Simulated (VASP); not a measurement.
# Band-edge properties of Se, part 6 of 10

The runs below take Se at its given cell and follow the band edges through several levels. The start is a cell from a database of measured crystal structures.

VASP 6.6.1, plane waves and PAW; the level of theory is named at each step.

So far, least gap on mesh and path (eV): step 3 (bands on a dense mesh, PBE) 0.965; step 5 (bands with spin-orbit coupling, PBE, spin-orbit coupling) 0.920; step 8 (bands on the mesh of the strain series, PBE) 0.966.

## Step 9: Strained cell, atoms relaxed, strain hydrostatic -0.5 %

Level of this step: PBE; plane waves and PAW (Se) (VASP).

Strain can move atoms inside the cell where symmetry leaves them free, so a relaxation comes before the gap is read.

File INCAR:

```
SYSTEM = Se
PREC = Accurate
ENCUT = 400
EDIFF = 1E-06
NELM = 100
ISMEAR = 0
SIGMA = 0.02
LREAL = .FALSE.
ALGO = Normal
GGA = PE
NBANDS = 15
LORBIT = 11
LWAVE = .FALSE.
LCHARG = .FALSE.
KPAR = 4
IBRION = 2
NSW = 30
ISIF = 2
EDIFFG = -0.003
```

File POSCAR:

```
Se
1.0
    4.3333942117      0.0000000000      0.0000000000
   -2.1666971058      3.7528294714      0.0000000000
    0.0000000000      0.0000000000      4.9247027500
Se
3
Direct
    0.2329604053      0.0000000000      0.1666666670
    0.0000000000      0.2329604053      0.8333333330
    0.7670395947      0.7670395947      0.5000000000
```

File KPOINTS:

```
Automatic mesh
0
Gamma
8 8 6
0 0 0
```

The projector-augmented-wave data sets are Se (PBE family, release 64).

Started as:

```console
$ mpirun -np 4 vasp_std
```

Log:

```text
[... set-up lines as in an earlier step ...]
 entering main loop
       N       E                     dE             d eps       ncg     rms          rms(c)
DAV:   1     0.715396069608E+02    0.71540E+02   -0.62865E+03  1500   0.810E+02
DAV:   2    -0.622300171362E+01   -0.77763E+02   -0.74862E+02  2013   0.147E+02
DAV:   3    -0.105151097144E+02   -0.42921E+01   -0.42764E+01  1745   0.401E+01
DAV:   4    -0.105443004079E+02   -0.29191E-01   -0.29183E-01  2053   0.396E+00
DAV:   5    -0.105445166984E+02   -0.21629E-03   -0.21629E-03  1808   0.329E-01    0.688E+00
DAV:   6    -0.104780311414E+02    0.66486E-01   -0.38135E-02  1920   0.128E+00    0.423E+00
DAV:   7    -0.104561078787E+02    0.21923E-01   -0.74923E-02  1766   0.176E+00    0.201E-01
DAV:   8    -0.104555057854E+02    0.60209E-03   -0.87920E-03  1703   0.596E-01    0.108E-01
DAV:   9    -0.104556248900E+02   -0.11910E-03   -0.30114E-04  2081   0.115E-01    0.319E-02
DAV:  10    -0.104556612090E+02   -0.36319E-04   -0.48201E-05  1899   0.481E-02    0.726E-03
DAV:  11    -0.104556643192E+02   -0.31103E-05   -0.73292E-06  2018   0.168E-02    0.355E-03
DAV:  12    -0.104556641722E+02    0.14710E-06   -0.15080E-06  1506   0.821E-03
   1 F= -.10455664E+02 E0= -.10455664E+02  d E =-.104557E+02
 curvature:   0.00 expect dE= 0.000E+00 dE for cont linesearch  0.000E+00
 trial: gam= 0.00000 g(F)=  0.283E-02 g(S)=  0.000E+00 ort = 0.000E+00 (trialstep = 0.100E+01)
 search vector abs. value=  0.283E-02
 bond charge predicted
       N       E                     dE             d eps       ncg     rms          rms(c)
DAV:   1    -0.104570925859E+02   -0.14283E-02   -0.10657E-01  1500   0.182E+00    0.168E-01
DAV:   2    -0.104575323191E+02   -0.43973E-03   -0.50347E-03  2081   0.421E-01    0.328E-02
DAV:   3    -0.104575199105E+02    0.12409E-04   -0.36684E-05  1738   0.440E-02    0.195E-02
DAV:   4    -0.104575154035E+02    0.45070E-05   -0.11925E-05  2067   0.209E-02    0.829E-03
DAV:   5    -0.104575143143E+02    0.10892E-05   -0.78113E-07  1184   0.612E-03    0.207E-03
DAV:   6    -0.104575142123E+02    0.10206E-06   -0.13568E-07   967   0.239E-03
   2 F= -.10457514E+02 E0= -.10457514E+02  d E =-.185004E-02
[...]
3 F= -.10457734E+02 E0= -.10457734E+02  d E =-.206993E-02
 curvature:  -0.72 expect dE=-0.178E-05 dE for cont linesearch -0.178E-05
 ZBRENT: interpolating
 opt :   1.4987  next Energy=   -10.457736 (dE=-0.207E-02)
 bond charge predicted
       N       E                     dE             d eps       ncg     rms          rms(c)
DAV:   1    -0.104577348931E+02   -0.15919E-06   -0.21590E-04  1528   0.817E-02    0.737E-03
DAV:   2    -0.104577360187E+02   -0.11256E-05   -0.10019E-05  2060   0.188E-02    0.142E-03
DAV:   3    -0.104577361539E+02   -0.13522E-06   -0.68783E-08   876   0.197E-03
   4 F= -.10457736E+02 E0= -.10457736E+02  d E =-.207198E-02
 curvature:  -0.77 expect dE=-0.932E-10 dE for cont linesearch -0.932E-10
 trial: gam=-0.00021 g(F)=  0.121E-09 g(S)=  0.000E+00 ort = 0.585E-06 (trialstep = 0.110E+01)
 search vector abs. value=  0.100E-09
 reached required accuracy - stopping structural energy minimisation
```

Wall time 8.8 s (4 MPI ranks of Intel Xeon 6975P-C (Granite Rapids), shared host); peak memory 0.67 GiB.

OUTCAR, selected parts (step 9):

```text
   ENCUT  =  400.0 eV  29.40 Ry    5.42 a.u.   7.07  7.07  8.03*2*pi/ulx,y,z

   NELECT =      18.0000    total number of electrons

 E-fermi :   3.0684

 k-point     1 :       0.0000    0.0000    0.0000
  band No.  band energies     occupation
    ...
      5      -0.8614      2.00000
      6      -0.8614      2.00000
      7       0.8663      2.00000
      8       0.8663      2.00000
      9       2.3927      2.00000
     10       4.5945      0.00000
     11       4.5945      0.00000
     12       4.7508      0.00000
     13       9.2574      0.00000
     14       9.3959      0.00000
    ...

  Total        0.4876580      0.4876580      1.4590687      0.0000000      0.0000000     -0.0000000
  in kB        9.7557110      9.7557110     29.1890035      0.0000000      0.0000000     -0.0000000
  external PRESSURE =      16.2334751 kB  Pullay stress =       0.0000000 kB

 POSITION                                       TOTAL-FORCE (eV/Angst)
 -----------------------------------------------------------------------------------
      1.01963      0.00000      0.82078         0.000029      0.000000     -0.000000
     -0.50981      0.88302      4.10392        -0.000014      0.000025      0.000000
      1.65688      2.86981      2.46235        -0.000014     -0.000025      0.000000
 -----------------------------------------------------------------------------------
    total drift:                                0.000002      0.000004      0.000000

  FREE ENERGIE OF THE ION-ELECTRON SYSTEM (eV)
  ---------------------------------------------------
  free  energy   TOTEN  =       -10.4577361539 eV

  energy  without entropy=      -10.4577361539  energy(sigma->0) =      -10.45773615

[... 5 parts as in an earlier step ...]

[... 12 further parts left out ...]
```

CONTCAR:

```
Se
   1.00000000000000
     4.3333942116999999    0.0000000000000000    0.0000000000000000
    -2.1666971058000000    3.7528294714000001    0.0000000000000000
     0.0000000000000000    0.0000000000000000    4.9247027499999998
  Se
     3
Direct
     0.2352952709138653    0.0000000000000000    0.1666666670000012
     0.0000000000000000    0.2352952709138653    0.8333333329999988
     0.7647047290861346    0.7647047290861346    0.5000000000000000
```

The steps of the relaxation:

| step | energy less that of the first step (eV) | largest force (eV/Å) |
| --- | --- | --- |
| 1 | 0.0000 | 0.1399 |
| 2 | -0.0018 | 0.0452 |
| 3 | -0.0021 | 0.0041 |
| 4 | -0.0021 | 0.0000 |

The atoms that moved most (Å):

| atom | dx | dy | dz | length |
| --- | --- | --- | --- | --- |
| Se2 | -0.005 | 0.009 | 0.000 | 0.010 |
| Se1 | 0.010 | 0.000 | 0.000 | 0.010 |
| Se3 | -0.005 | -0.009 | 0.000 | 0.010 |

The relaxed structure:

```cif
data_structure
_symmetry_space_group_name_H-M 'P 1'
_symmetry_Int_Tables_number 1
_cell_length_a 4.3334
_cell_length_b 4.3334
_cell_length_c 4.9247
_cell_angle_alpha 90.000
_cell_angle_beta 90.000
_cell_angle_gamma 120.000
_cell_volume 80.09
loop_
_atom_site_label
_atom_site_type_symbol
_atom_site_fract_x
_atom_site_fract_y
_atom_site_fract_z
_atom_site_occupancy
Se1 Se 0.23530 0.00000 0.16667 1
Se2 Se 0.00000 0.23530 0.83333 1
Se3 Se 0.76470 0.76470 0.50000 1
```

This step gave:

```yaml
scf_cycles: 26
bands: 15
free_energy_toten: -10.46 eV
fermi_energy: 3.068 eV
pressure: 1.623 GPa
conduction_bottom_at_k: 0, 0, 0.5
least_direct_gap_at_k: 0.375, 0.25, 0.5
gap_on_the_k_mesh: 0.8953 eV
least_direct_gap_on_the_k_mesh: 1.267 eV
```

The relaxation ends 0.7 meV an atom lower, with a largest force of 2.9e-5 eV/Å.

## Step 10: Bands of the strained cell, strain hydrostatic -0.5 %

The gap is read at the strained, relaxed geometry.

INCAR, as its differences from that of step 9:

```diff
@@ -10,3 +10,3 @@
 GGA = PE
-NBANDS = 15
+NBANDS = 22
 LORBIT = 11
@@ -15,5 +15,2 @@
 KPAR = 4
-IBRION = 2
-NSW = 30
 ISIF = 2
-EDIFFG = -0.003
```

File POSCAR:

```
Se
1.0
    4.3333942117      0.0000000000      0.0000000000
   -2.1666971058      3.7528294714      0.0000000000
    0.0000000000      0.0000000000      4.9247027500
Se
3
Direct
    0.2352952709      0.0000000000      0.1666666670
    0.0000000000      0.2352952709      0.8333333330
    0.7647047291      0.7647047291      0.5000000000
```

KPOINTS is that of step 9.

File KPOINTS_OPT:

```
Line mode
16
Line-mode
Reciprocal
  0.00000000   0.00000000   0.00000000 GAMMA
  0.50000000   0.00000000   0.00000000 M

  0.50000000   0.00000000   0.00000000 M
  0.33333333   0.33333333   0.00000000 K

  0.33333333   0.33333333   0.00000000 K
  0.00000000   0.00000000   0.00000000 GAMMA

  0.00000000   0.00000000   0.00000000 GAMMA
  0.00000000   0.00000000   0.50000000 A

  0.00000000   0.00000000   0.50000000 A
  0.50000000   0.00000000   0.50000000 L

  0.50000000   0.00000000   0.50000000 L
  0.33333333   0.33333333   0.50000000 H

  0.33333333   0.33333333   0.50000000 H
  0.00000000   0.00000000   0.50000000 A

  0.50000000   0.00000000   0.50000000 L
  0.50000000   0.00000000   0.00000000 M

  0.33333333   0.33333333   0.00000000 K
  0.33333333   0.33333333   0.50000000 H
```

Started as:

```console
$ mpirun -np 4 vasp_std
```

Log:

```text
[... set-up lines as in an earlier step ...]
 entering main loop
       N       E                     dE             d eps       ncg     rms          rms(c)
DAV:   1     0.657193076532E+02    0.65719E+02   -0.60035E+03  2200   0.555E+02
DAV:   2    -0.640933739651E+01   -0.72129E+02   -0.68455E+02  2904   0.118E+02
DAV:   3    -0.105197908264E+02   -0.41105E+01   -0.40759E+01  2746   0.285E+01
DAV:   4    -0.105451285599E+02   -0.25338E-01   -0.25335E-01  2604   0.267E+00
DAV:   5    -0.105452531284E+02   -0.12457E-03   -0.12457E-03  2824   0.189E-01    0.676E+00
DAV:   6    -0.104797649368E+02    0.65488E-01   -0.28604E-02  2560   0.865E-01    0.414E+00
DAV:   7    -0.104580935481E+02    0.21671E-01   -0.63295E-02  2668   0.121E+00    0.198E-01
DAV:   8    -0.104575840813E+02    0.50947E-03   -0.68336E-03  2440   0.397E-01    0.996E-02
DAV:   9    -0.104576968948E+02   -0.11281E-03   -0.24225E-04  2758   0.745E-02    0.325E-02
DAV:  10    -0.104577340248E+02   -0.37130E-04   -0.38963E-05  2574   0.317E-02    0.611E-03
DAV:  11    -0.104577362167E+02   -0.21919E-05   -0.39973E-06  2862   0.968E-03    0.289E-03
DAV:  12    -0.104577363817E+02   -0.16500E-06   -0.91599E-07  2090   0.489E-03
   1 F= -.10457736E+02 E0= -.10457736E+02  d E =-.902821E-29
 Start KPOINTS_OPT (optional k-point list driver)
k-point batch [1-50\144]
       N       E                     dE             ncg
DAV:   1     0.682876654627E+03   -0.14265E+05     2200
DAV:   2    -0.293721379721E+04   -0.36201E+04     2910
DAV:   3    -0.314229949457E+04   -0.20509E+03     2704
DAV:   4    -0.314357712485E+04   -0.12776E+01     2566
DAV:   5    -0.314358337432E+04   -0.62495E-02     2800
DAV:   6    -0.314358343402E+04   -0.59694E-04     2650
DAV:   7    -0.314358343472E+04   -0.70165E-06     2372
[...]
k-point batch [101-144\144]
       N       E                     dE             ncg
DAV:   1     0.374839665191E+04   -0.19478E+05     1936
DAV:   2     0.593856789114E+03   -0.31545E+04     2546
DAV:   3     0.417055242937E+03   -0.17680E+03     2466
DAV:   4     0.415922880721E+03   -0.11324E+01     2298
DAV:   5     0.415916918277E+03   -0.59624E-02     2520
DAV:   6     0.415916860248E+03   -0.58029E-04     2344
DAV:   7     0.415916859568E+03   -0.68052E-06     2124
```

Run time: 12 s. Hardware: 4 MPI ranks; peak memory 0.82 GiB; 46 s of CPU time.

OUTCAR, selected parts (step 10):

```text
   NELECT =      18.0000    total number of electrons

 E-fermi :   3.0767

 k-point     1 :       0.0000    0.0000    0.0000
  band No.  band energies     occupation
    ...
      5      -0.8614      2.00000
      6      -0.8614      2.00000
      7       0.8663      2.00000
      8       0.8663      2.00000
      9       2.3928      2.00000
     10       4.5945      0.00000
     11       4.5945      0.00000
     12       4.7508      0.00000
     13       9.2572      0.00000
     14       9.3957      0.00000
    ...

  Total        0.4862070      0.4862070      1.4578338      0.0000000     -0.0000000      0.0000000
  in kB        9.7266833      9.7266833     29.1642993      0.0000000     -0.0000000      0.0000000
  external PRESSURE =      16.2058886 kB  Pullay stress =       0.0000000 kB

 POSITION                                       TOTAL-FORCE (eV/Angst)
 -----------------------------------------------------------------------------------
      1.01963      0.00000      0.82078         0.000386      0.000000      0.000000
     -0.50981      0.88302      4.10392        -0.000193      0.000335     -0.000000
      1.65688      2.86981      2.46235        -0.000193     -0.000335     -0.000000
 -----------------------------------------------------------------------------------
    total drift:                                0.000002      0.000004      0.000000

  FREE ENERGIE OF THE ION-ELECTRON SYSTEM (eV)
  ---------------------------------------------------
  free  energy   TOTEN  =       -10.4577363817 eV

  energy  without entropy=      -10.4577363817  energy(sigma->0) =      -10.45773638

[... 9 parts as in an earlier step ...]

[... 8 further parts left out ...]
```

This step gave:

```
SCF cycles                        : 12
bands                             : 22
Fermi energy                      : 3.077 eV
pressure                          : 1.621 GPa
least gap on mesh and path        : 0.8854 eV
least direct gap on mesh and path : 1.213 eV
conduction bottom at k            : 0, 0, 0.4667
least direct gap at k             : 0.3556, 0.2889, 0.5
```

Electronic bands along the path, in eV, zero at the valence-band top; v1 is the highest filled band, c1 the lowest empty one:

| point | v4 | v3 | v2 | v1 | c1 | c2 | c3 | c4 |
| --- | --- | --- | --- | --- | --- | --- | --- | --- |
| Γ | -3.79 | -2.06 | -2.06 | -0.53 | 1.67 | 1.67 | 1.83 | 6.33 |
| 0.53 of the way | -3.76 | -2.02 | -1.61 | -0.90 | 1.64 | 1.76 | 2.58 | 5.66 |
| M | -3.62 | -3.01 | -1.69 | -1.04 | 1.71 | 1.98 | 3.95 | 4.98 |
| 0.53 of the way | -3.35 | -2.97 | -2.16 | -1.53 | 2.23 | 2.67 | 3.70 | 5.51 |
| K | -2.90 | -2.90 | -2.85 | -1.82 | 2.94 | 2.94 | 3.49 | 5.79 |
| 0.47 of the way | -3.54 | -2.21 | -1.72 | -1.21 | 1.97 | 2.11 | 2.62 | 5.68 |
| Γ | -3.79 | -2.06 | -2.06 | -0.53 | 1.67 | 1.67 | 1.83 | 6.33 |
| 0.47 of the way | -3.47 | -2.07 | -1.61 | -0.87 | 1.23 | 1.38 | 1.39 | 6.64 |
| A | -3.41 | -1.65 | -1.65 | -1.17 | 0.90 | 0.90 | 1.14 | 6.27 |
| 0.53 of the way | -3.96 | -1.94 | -1.37 | -1.06 | 1.57 | 1.91 | 2.47 | 6.35 |
| L | -4.29 | -2.15 | -1.52 | 0.00 | 1.68 | 2.59 | 2.74 | 6.24 |
| 0.47 of the way | -4.71 | -1.41 | -1.20 | -0.03 | 1.46 | 2.47 | 2.62 | 6.37 |
| H | -5.11 | -0.91 | -0.25 | -0.25 | 0.99 | 2.42 | 2.42 | 6.74 |
| 0.53 of the way | -4.11 | -1.49 | -1.40 | -1.17 | 1.28 | 2.12 | 2.46 | 6.29 |
| A | -3.41 | -1.65 | -1.65 | -1.17 | 0.90 | 0.90 | 1.14 | 6.27 |
| jump to L | -4.29 | -2.15 | -1.52 | 0.00 | 1.68 | 2.59 | 2.74 | 6.24 |
| 0.47 of the way | -3.89 | -1.95 | -1.86 | -0.87 | 1.72 | 2.43 | 3.27 | 5.90 |
| M | -3.62 | -3.01 | -1.69 | -1.04 | 1.71 | 1.98 | 3.95 | 4.98 |
| jump to K | -2.90 | -2.90 | -2.85 | -1.82 | 2.94 | 2.94 | 3.49 | 5.79 |
| 0.53 of the way | -4.10 | -2.28 | -1.36 | -0.62 | 2.10 | 2.84 | 2.91 | 6.65 |
| H | -5.11 | -0.91 | -0.25 | -0.25 | 0.99 | 2.42 | 2.42 | 6.74 |

Between step 8 and this run (strain hydrostatic -0.5 %) the value for the least gap on mesh and path moves from 0.966 eV to 0.885 eV.

## Step 11: Strained cell, atoms relaxed, strain hydrostatic 0.5 %

INCAR, as its differences from that of step 10:

```diff
@@ -10,3 +10,3 @@
 GGA = PE
-NBANDS = 22
+NBANDS = 15
 LORBIT = 11
@@ -15,2 +15,5 @@
 KPAR = 4
+IBRION = 2
+NSW = 30
 ISIF = 2
+EDIFFG = -0.003
```

File POSCAR:

```
Se
1.0
    4.3769459123      0.0000000000      0.0000000000
   -2.1884729562      3.7905463506      0.0000000000
    0.0000000000      0.0000000000      4.9741972500
Se
3
Direct
    0.2329604053      0.0000000000      0.1666666670
    0.0000000000      0.2329604053      0.8333333330
    0.7670395947      0.7670395947      0.5000000000
```

KPOINTS is that of step 10.

Started as:

```console
$ mpirun -np 4 vasp_std
```

Log:

```text
[... set-up lines as in an earlier step ...]
 entering main loop
       N       E                     dE             d eps       ncg     rms          rms(c)
DAV:   1     0.711992822962E+02    0.71199E+02   -0.62312E+03  1500   0.803E+02
DAV:   2    -0.613379079269E+01   -0.77333E+02   -0.74179E+02  1999   0.148E+02
DAV:   3    -0.105361597296E+02   -0.44024E+01   -0.43884E+01  1745   0.404E+01
DAV:   4    -0.105663468339E+02   -0.30187E-01   -0.30177E-01  2011   0.405E+00
[...]
DAV:  10    -0.104759012683E+02   -0.32284E-04   -0.50829E-05  1829   0.490E-02    0.761E-03
DAV:  11    -0.104759042900E+02   -0.30217E-05   -0.78860E-06  2081   0.172E-02    0.338E-03
DAV:  12    -0.104759041373E+02    0.15269E-06   -0.15533E-06  1464   0.826E-03
   1 F= -.10475904E+02 E0= -.10475904E+02  d E =-.104759E+02
[...]
2 F= -.10477812E+02 E0= -.10477812E+02  d E =-.190827E-02
[...]
3 F= -.10478100E+02 E0= -.10478100E+02  d E =-.219587E-02
[...]
4 F= -.10478105E+02 E0= -.10478105E+02  d E =-.220046E-02
[...]
reached required accuracy - stopping structural energy minimisation
```

It took 10 s on 4 MPI ranks; peak memory 0.7 GiB; 38 s of CPU time.

Parts of OUTCAR (step 11):

```text
  Total        0.3024534      0.3024534      0.9362729     -0.0000000      0.0000000     -0.0000000
  in kB        5.8718240      5.8718240     18.1767833     -0.0000000      0.0000000     -0.0000000
  external PRESSURE =       9.9734771 kB  Pullay stress =       0.0000000 kB

 POSITION                                       TOTAL-FORCE (eV/Angst)
 -----------------------------------------------------------------------------------
     -1.17922      3.79055      0.82903         0.000333      0.000000      0.000000
     -0.50463      0.87404      4.14516        -0.000167      0.000289     -0.000000
      1.68385      2.91651      2.48710        -0.000167     -0.000289     -0.000000
 -----------------------------------------------------------------------------------
    total drift:                               -0.000001     -0.000000      0.000000

  FREE ENERGIE OF THE ION-ELECTRON SYSTEM (eV)
  ---------------------------------------------------
  free  energy   TOTEN  =       -10.4781045934 eV

  energy  without entropy=      -10.4781045934  energy(sigma->0) =      -10.47810459

[... 2 parts as in an earlier step ...]

[... 2 further parts left out ...]
[key lines of the parts left out:]
E-fermi :   2.7057
```

Relaxation path:

| step | energy less that of the first step (eV) | largest force (eV/Å) |
| --- | --- | --- |
| 1 | 0.0000 | 0.1379 |
| 2 | -0.0019 | 0.0508 |
| 3 | -0.0022 | 0.0046 |
| 4 | -0.0022 | 0.0003 |

The atoms that moved most (Å):

| atom | dx | dy | dz | length |
| --- | --- | --- | --- | --- |
| Se2 | 0.005 | -0.009 | 0.000 | 0.010 |
| Se1 | -0.010 | 0.000 | 0.000 | 0.010 |
| Se3 | 0.005 | 0.009 | 0.000 | 0.010 |

The relaxed structure:

```xyz
3
Lattice="4.3769 0.0000 0.0000 -2.1885 3.7905 0.0000 0.0000 0.0000 4.9742" Properties=species:S:1:pos:R:3 pbc="T T T"
Se    1.0093    0.0000    0.8290
Se   -0.5046    0.8740    4.1452
Se    1.6838    2.9165    2.4871
```

The relaxation ends 0.7 meV an atom lower, with a largest force of 3.3e-4 eV/Å.

(Part 6 of 10 ends here.)

[Lines on the potential files, build, host, timing and source positions are cut from VASP's logs without a mark.]

[Logs are printed without paths, hosts, clocks, repeated set-up lines and the standing remarks that a program may print on its own settings, such as how far it seeks lower states.]

[Hosts, paths, dates, database ids (printed as entryN), source tags and the programs' standing remarks are cut or masked in the printed files.]

[In band tables of VASP the shares of atoms and orbitals are scaled to a sum of 1 inside the atoms' spheres.]
